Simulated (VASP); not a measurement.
# VASP on FeC2S2N2: levels and jobs varied, part 3 of 3

How do the results for FeC2S2N2 move with the method? The start is a cell from a database of measured crystal structures.

VASP 6.6.1, plane waves and PAW; the level of theory is named at each step.

Still holding for the runs below: The cell holds one magnetic atom, so no antiferromagnetic order fits into it.

So far, pressure (GPa): step 2 (reference run, PBE) -0.946; step 3 (self-consistent run (r2SCAN + rVV10, through ASE), r2SCAN with rVV10) -3.31.

### Step 4. Relaxing cell and atoms (PBE + TS + U, through ASE), changed input (continued)

Level of this step: PBE with TS, DFT+U (Fe d 6 eV), spin-polarised from a ferromagnetic start (one magnetic atom a cell); plane waves and PAW (Fe_pv, S, N, C) (VASP).

Numbers of over 12 decimals in the logs are rounded to 6 here.

VASP's own log, vasp.out:

```text
[banner, memory and clock lines left out]
running    2 mpi-ranks, on    1 nodes
 distrk:  each k-point on    1 cores,    2 groups
 distr:  one band on    1 cores,    1 groups

 POSCAR found type information on POSCAR FeS N C
 POSCAR found :  4 types and       7 ions
 LDA part: xc-table for (Slater+PW92), standard interpolation
 POSCAR, INCAR and KPOINTS ok, starting setup
 FFT: planning ... GRIDC
 FFT: planning ... GRID_SOFT
 FFT: planning ... GRID
 WAVECAR not read
 entering main loop
       N       E                     dE             d eps       ncg     rms          rms(c)
DAV:   1     0.348214082207E+03    0.34821E+03   -0.22294E+04  3392   0.132E+03
DAV:   2    -0.131656476301E+02   -0.36138E+03   -0.34037E+03  3248   0.335E+02
DAV:   3    -0.503064736738E+02   -0.37141E+02   -0.36093E+02  3856   0.113E+02
DAV:   4    -0.513936483208E+02   -0.10872E+01   -0.10731E+01  3616   0.206E+01
DAV:   5    -0.514174826703E+02   -0.23834E-01   -0.23810E-01  4000   0.310E+00    0.276E+01
DAV:   6    -0.474905301124E+02    0.39270E+01   -0.49958E+01  4288   0.691E+01    0.330E+01
DAV:   7    -0.474419027334E+02    0.48627E-01   -0.11892E+01  3448   0.314E+01    0.150E+01
DAV:   8    -0.477778010540E+02   -0.33590E+00   -0.23588E+00  4104   0.139E+01    0.766E+00
DAV:   9    -0.479371269644E+02   -0.15933E+00   -0.67866E-01  3872   0.660E+00    0.294E+00
DAV:  10    -0.479790051583E+02   -0.41878E-01   -0.12182E-01  3792   0.345E+00    0.101E+00
DAV:  11    -0.479880765179E+02   -0.90714E-02   -0.27701E-02  3712   0.151E+00    0.466E-01
DAV:  12    -0.479921611334E+02   -0.40846E-02   -0.11682E-02  3808   0.689E-01    0.275E-01
DAV:  13    -0.479950092123E+02   -0.28481E-02   -0.71197E-03  4272   0.423E-01    0.220E-01
DAV:  14    -0.479983253877E+02   -0.33162E-02   -0.11751E-02  3720   0.501E-01    0.189E-01
DAV:  15    -0.480021979044E+02   -0.38725E-02   -0.23350E-02  3968   0.716E-01    0.159E-01
DAV:  16    -0.480064249047E+02   -0.42270E-02   -0.51123E-02  3640   0.107E+00    0.121E-01
DAV:  17    -0.480093059203E+02   -0.28810E-02   -0.46788E-02  4328   0.987E-01    0.846E-02
DAV:  18    -0.480108061128E+02   -0.15002E-02   -0.16848E-02  4280   0.570E-01    0.563E-02
DAV:  19    -0.480114860776E+02   -0.67996E-03   -0.12851E-02  3808   0.488E-01    0.377E-02
DAV:  20    -0.480117466892E+02   -0.26061E-03   -0.80879E-03  4296   0.383E-01    0.211E-02
DAV:  21    -0.480118983034E+02   -0.15161E-03   -0.11333E-03  3760   0.145E-01    0.113E-02
DAV:  22    -0.480119291228E+02   -0.30819E-04   -0.39035E-05  3192   0.461E-02    0.811E-03
DAV:  23    -0.480119303349E+02   -0.12121E-05   -0.12266E-06  2808   0.101E-02    0.371E-03
DAV:  24    -0.480119305058E+02   -0.17085E-06   -0.81678E-06  2224   0.153E-02
 augmentation electrons   43.981693
 total        electrons   43.981693
 augmentation electrons -1.849664978049689E-003
 total        electrons -1.849664978049689E-003
 augmentation electrons   55.348750
 total        electrons   55.348750
 augmentation electrons   53.589329
 total        electrons   53.589329
 augmentation electrons   7.407624
 soft         electrons   36.574069
 total        electrons   43.981693
 augmentation electrons   2.663026
 soft         electrons   1.335125
 total        electrons   3.998150
 translations:           2           2           1
   1 F= -.48909086E+02 E0= -.48909086E+02  d E =-.489091E+02  mag=     4.0000
 curvature:   0.00 expect dE= 0.000E+00 dE for cont linesearch  0.000E+00
 trial: gam= 0.00000 g(F)=  0.160E+00 g(S)=  0.822E-01 ort = 0.000E+00 (trialstep = 0.100E+01)
 search vector abs. value=  0.242E+00
 bond charge predicted
       N       E                     dE             d eps       ncg     rms          rms(c)
DAV:   1    -0.482062443503E+02   -0.19431E+00   -0.23827E+01  3072   0.295E+01    0.736E+00
DAV:   2    -0.479259257600E+02    0.28032E+00   -0.13109E+00  3880   0.815E+00    0.209E+00
DAV:   3    -0.478706607007E+02    0.55265E-01   -0.26614E-01  3840   0.317E+00    0.141E+00
DAV:   4    -0.478597351470E+02    0.10926E-01   -0.18931E-02  3792   0.991E-01    0.794E-01
DAV:   5    -0.478557492211E+02    0.39859E-02   -0.77752E-03  3808   0.548E-01    0.322E-01
DAV:   6    -0.478553300261E+02    0.41919E-03   -0.12954E-03  4072   0.275E-01    0.175E-01
DAV:   7    -0.478553679155E+02   -0.37889E-04   -0.36556E-04  3704   0.126E-01    0.687E-02
DAV:   8    -0.478553713473E+02   -0.34317E-05   -0.54451E-05  3680   0.481E-02    0.286E-02
DAV:   9    -0.478553731853E+02   -0.18380E-05   -0.14991E-05  3784   0.333E-02    0.156E-02
DAV:  10    -0.478553749659E+02   -0.17807E-05   -0.37742E-06  3656   0.112E-02    0.567E-03
DAV:  11    -0.478553762482E+02   -0.12823E-05   -0.14354E-06  2320   0.767E-03    0.233E-03
DAV:  12    -0.478553765791E+02   -0.33090E-06   -0.68092E-07  1768   0.474E-03
 augmentation electrons   43.988191
 total        electrons   43.988191
 augmentation electrons -1.865672133014554E-003
 total        electrons -1.865672133014554E-003
 augmentation electrons   56.033879
 total        electrons   56.033879
 augmentation electrons   54.274458
 total        electrons   54.274458
 augmentation electrons   7.451417
 soft         electrons   36.536774
 total        electrons   43.988191
 augmentation electrons   2.668861
 soft         electrons   1.329273
 total        electrons   3.998134
 translations:           2           2           1
   2 F= -.48751101E+02 E0= -.48751101E+02  d E =0.157985E+00  mag=     4.0000
[...]
3 F= -.48947356E+02 E0= -.48947356E+02  d E =-.382704E-01  mag=     4.0000
[...]
4 F= -.48862575E+02 E0= -.48862575E+02  d E =0.847816E-01  mag=     4.0000
[...]
5 F= -.48965171E+02 E0= -.48965171E+02  d E =-.178149E-01  mag=     4.0000
[...]
6 F= -.49000402E+02 E0= -.49000402E+02  d E =-.352310E-01  mag=     4.0000
[...]
7 F= -.49001574E+02 E0= -.49001574E+02  d E =-.364027E-01  mag=     4.0000
[...]
8 F= -.48993362E+02 E0= -.48993362E+02  d E =0.821206E-02  mag=     4.0000
 trial-energy change:    0.008212  1 .order    0.007681   -0.007362    0.022723
 step:   0.1177(harm=  0.1274)  dis= 0.00173  next Energy=   -49.002400 (dE=-0.826E-03)
 bond charge predicted
       N       E                     dE             d eps       ncg     rms          rms(c)
DAV:   1    -0.481340699494E+02   -0.13801E-01   -0.35376E-01  3072   0.459E+00    0.708E-01
DAV:   2    -0.481320497346E+02    0.20202E-02   -0.27010E-02  3656   0.188E+00    0.569E-01
DAV:   3    -0.481318381794E+02    0.21156E-03   -0.96492E-04  3600   0.256E-01    0.196E-01
DAV:   4    -0.481315649798E+02    0.27320E-03   -0.39785E-04  3872   0.130E-01    0.111E-01
DAV:   5    -0.481314834675E+02    0.81512E-04   -0.19249E-04  3584   0.898E-02    0.487E-02
DAV:   6    -0.481314804098E+02    0.30577E-05   -0.21027E-05  3712   0.338E-02    0.247E-02
DAV:   7    -0.481314793913E+02    0.10185E-05   -0.60091E-06  3608   0.191E-02    0.961E-03
DAV:   8    -0.481314795967E+02   -0.20539E-06   -0.68763E-07  1816   0.717E-03
 augmentation electrons   43.987384
 total        electrons   43.987384
 augmentation electrons -1.923133102371992E-003
 total        electrons -1.923133102371992E-003
 augmentation electrons   56.868539
 total        electrons   56.868539
 augmentation electrons   55.109117
 total        electrons   55.109117
 augmentation electrons   7.424277
 soft         electrons   36.563107
 total        electrons   43.987384
 augmentation electrons   2.676416
 soft         electrons   1.321661
 total        electrons   3.998077
 translations:           2           2           1
   9 F= -.49002337E+02 E0= -.49002337E+02  d E =-.762622E-03  mag=     4.0000
 curvature:  -0.08 expect dE=-0.421E-03 dE for cont linesearch -0.889E-05
 trial: gam= 0.26453 g(F)=  0.385E-02 g(S)=  0.138E-02 ort = 0.141E-02 (trialstep = 0.440E+00)
 search vector abs. value=  0.723E-02
 reached required accuracy - stopping structural energy minimisation
```

Parts of OUTCAR (step 4):

```text
The static configuration has the point symmetry C_2h.

 Found     24 irreducible k-points:

   k-points           NKPTS =     24   k-points in BZ     NKDIM =     24   number of bands    NBANDS=     32

   NELECT =      44.0000    total number of electrons

atom =   1  type =  1  l = 2

 onsite density matrix

spin component  1

  0.9519  0.0059 -0.0003 -0.0126  0.0078
  0.0059  0.9635  0.0006  0.0033 -0.0115
 -0.0003  0.0006  0.9526  0.0018 -0.0004
 -0.0126  0.0033  0.0018  0.9716 -0.0091
  0.0078 -0.0115 -0.0004 -0.0091  0.9554

spin component  2

  0.4708 -0.2504 -0.0055  0.0619 -0.3454
 -0.2504  0.2215  0.0031 -0.0561  0.1844
 -0.0055  0.0031  0.0177  0.0088 -0.0068
  0.0619 -0.0561  0.0088  0.0821 -0.0975
 -0.3454  0.1844 -0.0068 -0.0975  0.3185

 occupancies and eigenvectors

  o =  0.0105  v =  0.0000  0.0000  0.0000  0.0000  0.0000 -0.4968 -0.1861 -0.2386 -0.5287 -0.6181      0.0000  0.0000  0.0000  0.0000  0.0000  0.0000  0.0000  0.0000  0.0000  0.0000
  o =  0.0159  v =  0.0000  0.0000  0.0000  0.0000  0.0000  0.0594  0.0908 -0.9572  0.2579  0.0739      0.0000  0.0000  0.0000  0.0000  0.0000  0.0000  0.0000  0.0000  0.0000  0.0000
  o =  0.0791  v =  0.0000  0.0000  0.0000  0.0000  0.0000  0.3442  0.8463  0.0000 -0.2979 -0.2766      0.0000  0.0000  0.0000  0.0000  0.0000  0.0000  0.0000  0.0000  0.0000  0.0000
  o =  0.0946  v =  0.0000  0.0000  0.0000  0.0000  0.0000  0.3770 -0.2596 -0.1636 -0.7374  0.4691      0.0000  0.0000  0.0000  0.0000  0.0000  0.0000  0.0000  0.0000  0.0000  0.0000
  o =  0.9104  v =  0.0000  0.0000  0.0000  0.0000  0.0000 -0.6994  0.4166  0.0000 -0.1466  0.5620      0.0000  0.0000  0.0000  0.0000  0.0000  0.0000  0.0000  0.0000  0.0000  0.0000
  o =  0.9390  v = -0.6880  0.4435  0.0000 -0.1561  0.5529  0.0000  0.0000  0.0000  0.0000  0.0000      0.0000  0.0000  0.0000  0.0000  0.0000  0.0000  0.0000  0.0000  0.0000  0.0000
  o =  0.9502  v = -0.4809 -0.1875  0.3028 -0.5327 -0.5984  0.0000  0.0000  0.0000  0.0000  0.0000      0.0000  0.0000  0.0000  0.0000  0.0000  0.0000  0.0000  0.0000  0.0000  0.0000
  o =  0.9527  v =  0.1755  0.0428  0.9512  0.1217  0.2184  0.0000  0.0000  0.0000  0.0000  0.0000      0.0000  0.0000  0.0000  0.0000  0.0000  0.0000  0.0000  0.0000  0.0000  0.0000
  o =  0.9690  v = -0.3665 -0.8325  0.0000  0.2931  0.2945  0.0000  0.0000  0.0000  0.0000  0.0000      0.0000  0.0000  0.0000  0.0000  0.0000  0.0000  0.0000  0.0000  0.0000  0.0000
  o =  0.9841  v =  0.3610 -0.2707 -0.0592 -0.7689  0.4492  0.0000  0.0000  0.0000  0.0000  0.0000      0.0000  0.0000  0.0000  0.0000  0.0000  0.0000  0.0000  0.0000  0.0000  0.0000

 E-fermi :   2.2826

 spin component 1
 k-point     1 :       0.0000    0.0000    0.0000
  band No.  band energies     occupation
    ...
     20      -1.4450      1.00000
     21       0.0573      1.00000
     22       0.0661      1.00000
     23       0.6807      1.00000
     24       1.0933      1.00000
     25       4.7713      0.00000
     26       5.5420      0.00000
     27       6.0704      0.00000
     28       6.8374      0.00000
     29       7.1926      0.00000
    ...

 k-point     2 :       0.2000    0.0000   -0.0000
  band No.  band energies     occupation
    ...
     20      -1.7133      1.00000
     21      -0.3184      1.00000
     22       0.1330      1.00000
     23       0.6675      1.00000
     24       0.8185      1.00000
     25       5.1681      0.00000
     26       5.7116      0.00000
     27       6.1320      0.00000
     28       6.5840      0.00000
     29       7.0598      0.00000
    ...

 k-point     3 :       0.4000   -0.0000   -0.0000
  band No.  band energies     occupation
    ...
     20      -1.8598      1.00000
     21      -0.7601      1.00000
     22      -0.0484      1.00000
     23       0.3049      1.00000
     24       0.9176      1.00000
     25       5.4601      0.00000
     26       5.5827      0.00000
     27       5.9019      0.00000
     28       6.2141      0.00000
     29       7.5116      0.00000
    ...

 k-point     4 :       0.2000    0.2000    0.0000
  band No.  band energies     occupation
    ...
     20      -1.7037      1.00000
     21       0.0564      1.00000
     22       0.3979      1.00000
     23       0.6787      1.00000
     24       1.1284      1.00000
     25       5.0028      0.00000
     26       5.5990      0.00000
     27       6.5263      0.00000
     28       6.6378      0.00000
     29       6.7461      0.00000
    ...

  Hirshfeld charges:
            ion         q(e)
   ------------------------------
      1     Fe       0.43497111
      2     S       -0.04527870
      3     S       -0.04527870
      4     N       -0.21297063
      5     N       -0.21297063
      6     C        0.04076378
      7     C        0.04076378

  Number of pair interactions contributing to vdW energy:  118642

  Edisp (eV):   -0.87086

  Total       0.25062     0.06702    -0.05259     0.07377     0.08128     0.23100
  in kB       3.24885     0.86885    -0.68176     0.95632     1.05365     2.99453
  external pressure =        1.15 kB  Pullay stress =        0.00 kB

  energy-cutoff  :      520.00
  volume of cell :      123.59
      direct lattice vectors                 reciprocal lattice vectors
     5.670742048 -0.024018692  0.030555747     0.175296204 -0.216455632  0.024265872
     4.405219683  3.570984713  0.030555747     0.001048988  0.278533121  0.024265872
    -1.484512942 -0.522582072  6.062574190    -0.000888791 -0.000312874  0.164701832

 POSITION                                       TOTAL-FORCE (eV/Angst)
 -----------------------------------------------------------------------------------
     -0.00000     -0.00000      0.00000        -0.000000     -0.000000      0.000000
      2.80798      0.98847      4.42951         0.052763      0.018574     -0.045668
      5.78347      2.03591      1.69418        -0.052763     -0.018574      0.045668
      0.20385      0.07176      4.98057        -0.151986     -0.053502      0.091221
      8.38760      2.95262      1.14312         0.151986      0.053502     -0.091221
      1.29053      0.45429      4.74822        -0.017867     -0.006290      0.001742
      7.30092      2.57009      1.37546         0.017867      0.006290     -0.001742
 -----------------------------------------------------------------------------------
    total drift:                                0.000000      0.000000      0.000000

  FREE ENERGIE OF THE ION-ELECTRON SYSTEM (eV)
  ---------------------------------------------------
  free  energy   TOTEN  =       -49.0023366457 eV

  energy  without entropy=      -49.0023366456  energy(sigma->0) =      -49.00233665

 reached required accuracy - stopping structural energy minimisation

 total charge
# of ion       s       p       d       tot
------------------------------------------
    1        0.227   6.218   5.887  12.332
    2        1.343   2.419   0.000   3.761
    3        1.343   2.419   0.000   3.761
    4        1.294   2.584   0.000   3.878
    5        1.294   2.584   0.000   3.878
    6        0.922   1.734   0.000   2.656
    7        0.922   1.734   0.000   2.656
--------------------------------------------------
tot          7.345  19.691   5.887  32.923

 magnetization (x)
# of ion       s       p       d       tot
------------------------------------------
    1        0.025   0.022   3.679   3.727
    2        0.006   0.029   0.000   0.035
    3        0.006   0.029   0.000   0.035
    4        0.004   0.016   0.000   0.020
    5        0.004   0.016   0.000   0.020
    6        0.002   0.003   0.000   0.005
    7        0.002   0.003   0.000   0.005
--------------------------------------------------
tot          0.049   0.118   3.679   3.846

[... 5 parts as in an earlier step ...]

[... 10 further parts left out ...]
```

Direct gaps are counted within one spin. The valence top and the conduction bottom belong to opposite spins. The run keeps the 4 symmetry operations of its start, so it cannot find a distortion of lower symmetry.

Step by step:

| step | energy less that of the first step (eV) | largest force (eV/Å) | pressure (GPa) | volume (Å³) |
| --- | --- | --- | --- | --- |
| 1 | 0.0000 | 1.0353 | 0.51 | 118.47 |
| 2 | 0.1580 | 3.6217 | 7.94 | 119.37 |
| 3 | -0.0383 | 0.7478 | 2.56 | 118.76 |
| 4 | 0.0465 | 4.0409 | -0.51 | 121.91 |
| 5 | -0.0561 | 0.7522 | 1.53 | 119.67 |
| 6 | -0.0913 | 0.3952 | 0.16 | 122.99 |
| 7 | -0.0925 | 0.3239 | -0.11 | 123.71 |
| 8 | -0.0843 | 1.0590 | 0.92 | 123.19 |
| 9 | -0.0933 | 0.1852 | 0.11 | 123.59 |

| cell as run | before | after | change |
| --- | --- | --- | --- |
| a (Å) | 5.635 | 5.671 | +0.6 % |
| b (Å) | 5.635 | 5.671 | +0.6 % |
| c (Å) | 6.168 | 6.264 | +1.5 % |
| α (°) | 104.17 | 103.38 | -0.8 % |
| β (°) | 104.17 | 103.38 | -0.8 % |
| γ (°) | 38.79 | 39.27 | +1.2 % |
| volume (Å³/atom) | 16.92 | 17.66 | +4.3 % |

The atoms that moved most (Å, as changes of fractional coordinates times the final cell):

| atom | dx | dy | dz | length |
| --- | --- | --- | --- | --- |
| S3 | 0.030 | 0.011 | 0.039 | 0.051 |
| S2 | -0.030 | -0.011 | -0.039 | 0.051 |
| N4 | 0.012 | 0.004 | -0.020 | 0.024 |
| N5 | -0.012 | -0.004 | 0.020 | 0.024 |
| C6 | 0.013 | 0.005 | 0.017 | 0.022 |
| C7 | -0.013 | -0.005 | -0.017 | 0.022 |

Final coordinates:

```cif
data_structure
_symmetry_space_group_name_H-M 'P 1'
_symmetry_Int_Tables_number 1
_cell_length_a 5.6709
_cell_length_b 5.6709
_cell_length_c 6.2635
_cell_angle_alpha 103.382
_cell_angle_beta 103.382
_cell_angle_gamma 39.271
_cell_volume 123.59
loop_
_atom_site_label
_atom_site_type_symbol
_atom_site_fract_x
_atom_site_fract_y
_atom_site_fract_z
_atom_site_occupancy
Fe1 Fe 0.00000 0.00000 0.00000 1
S2 S 0.38575 0.38575 0.72674 1
S3 S 0.61425 0.61425 0.27326 1
N4 N 0.14106 0.14106 0.82010 1
N5 N 0.85894 0.85894 0.17990 1
C6 C 0.24311 0.24311 0.78075 1
C7 C 0.75689 0.75689 0.21925 1
```

A gap read on the k-mesh alone can miss the band edges.

This step gave:

```
electrons                                         : 44
bands                                             : 32
irreducible k-points                              : 24
free energy (TOTEN)                               : -49.00 eV
Fermi energy                                      : 2.283 eV
pressure                                          : 0.1145 GPa
moment of the cell, from the last line of the log : 4 μB
valence top at k                                  : 0.4, 0.4, 0.3333
conduction bottom at k                            : 0.4, 0.4, 0
least direct gap on the k-mesh, within one spin   : 3.199 eV
SCF cycles over all ionic steps                   : 106
gap on the k-mesh                                 : 2.964 eV
```

Spin moment in the PAW sphere by atom:

| atom | spin moment in the PAW sphere (μB) |
| --- | --- |
| Fe1 | 3.73 |
| S2 | 0.04 |
| S3 | 0.04 |
| N4 | 0.02 |
| N5 | 0.02 |
| C6 | 0.01 |
| C7 | 0.01 |

It ends with a largest force of 0.185 eV/Å and a pressure of 0.11 GPa.

### Step 5. What came out

| Quantity | Value |
| --- | --- |
| pressure (PBE, 8×8×5 mesh, ferromagnetic start) | -0.946 GPa (xx, yy, zz: -4.01, 0.45, 0.73) |
| moment of the cell (PBE, 8×8×5 mesh, ferromagnetic start) | 4.00 μB |
| largest site moment (PBE, 8×8×5 mesh, ferromagnetic start) | 3.44 μB on Fe1 |
| pressure (r2SCAN + rVV10, 6×6×4 mesh, ferromagnetic start) | -3.31 GPa (xx, yy, zz: -7.05, -1.83, -1.04) |
| gap on the k-mesh (r2SCAN + rVV10, 6×6×4 mesh, ferromagnetic start) | 0.339 eV |
| moment of the cell (r2SCAN + rVV10, 6×6×4 mesh, ferromagnetic start) | 4.00 μB |
| largest site moment (r2SCAN + rVV10, 6×6×4 mesh, ferromagnetic start) | 3.54 μB on Fe1 |

What this shows: Total energies from different functionals or data sets have different zeros and can't be compared. Reference run: Of the spin moment in the PAW sphere by atom, the largest in size is 3.44 μB, on Fe1. Self-consistent run (r2SCAN + rVV10, through ASE): Of the spin moment in the PAW sphere by atom, the largest in size is 3.54 μB, on Fe1. Relaxing cell and atoms (PBE + TS + U, through ASE), changed input: The cell grew by 4.3 % in volume. First to last step the energy falls by 0.093 eV; the largest move, 0.05 Å, is that of S3 and 1 other atom alike. Relaxing cell and atoms (PBE + TS + U, through ASE), changed input: Of the spin moment in the PAW sphere by atom, the largest in size is 3.73 μB, on Fe1. Semilocal functionals usually underestimate gaps. Only the typed magnetic starts were tried, so the magnetic ground state may differ and with it the other results. No search among competing phases was made, and a listed structure need not be the one stable at ambient conditions. All values are for a static lattice at zero temperature.

Run times and hardware (VASP, FeC2S2N2, 7 atoms, cutoff 520 eV), all on 2 MPI ranks of AMD EPYC 7R43 (Zen 3), shared host:

| run | level | k-mesh | wall time |
| --- | --- | --- | --- |
| SCF | PBE, spin-polarised | 8×8×5 | 12 min |
| whole script (driven by ASE) | r2SCAN+rVV10, spin-polarised | 6×6×4 | 21 min |
| whole script (driven by ASE) | PBE+U with dispersion, spin-polarised | 5×5×3 | 16 min |

[Lines on the potential files, build, host, timing and source positions are cut from VASP's logs without a mark.]

[Logs are printed without paths, hosts, clocks, repeated set-up lines and the standing remarks that a program may print on its own settings, such as how far it seeks lower states.]

[Hosts, paths, dates, database ids (printed as entryN), source tags and the programs' standing remarks are cut or masked in the printed files.]

[A measured line is paired with the nearest computed mode of its activity, which favours agreement.]

[In band tables of VASP the shares of atoms and orbitals are scaled to a sum of 1 inside the atoms' spheres.]
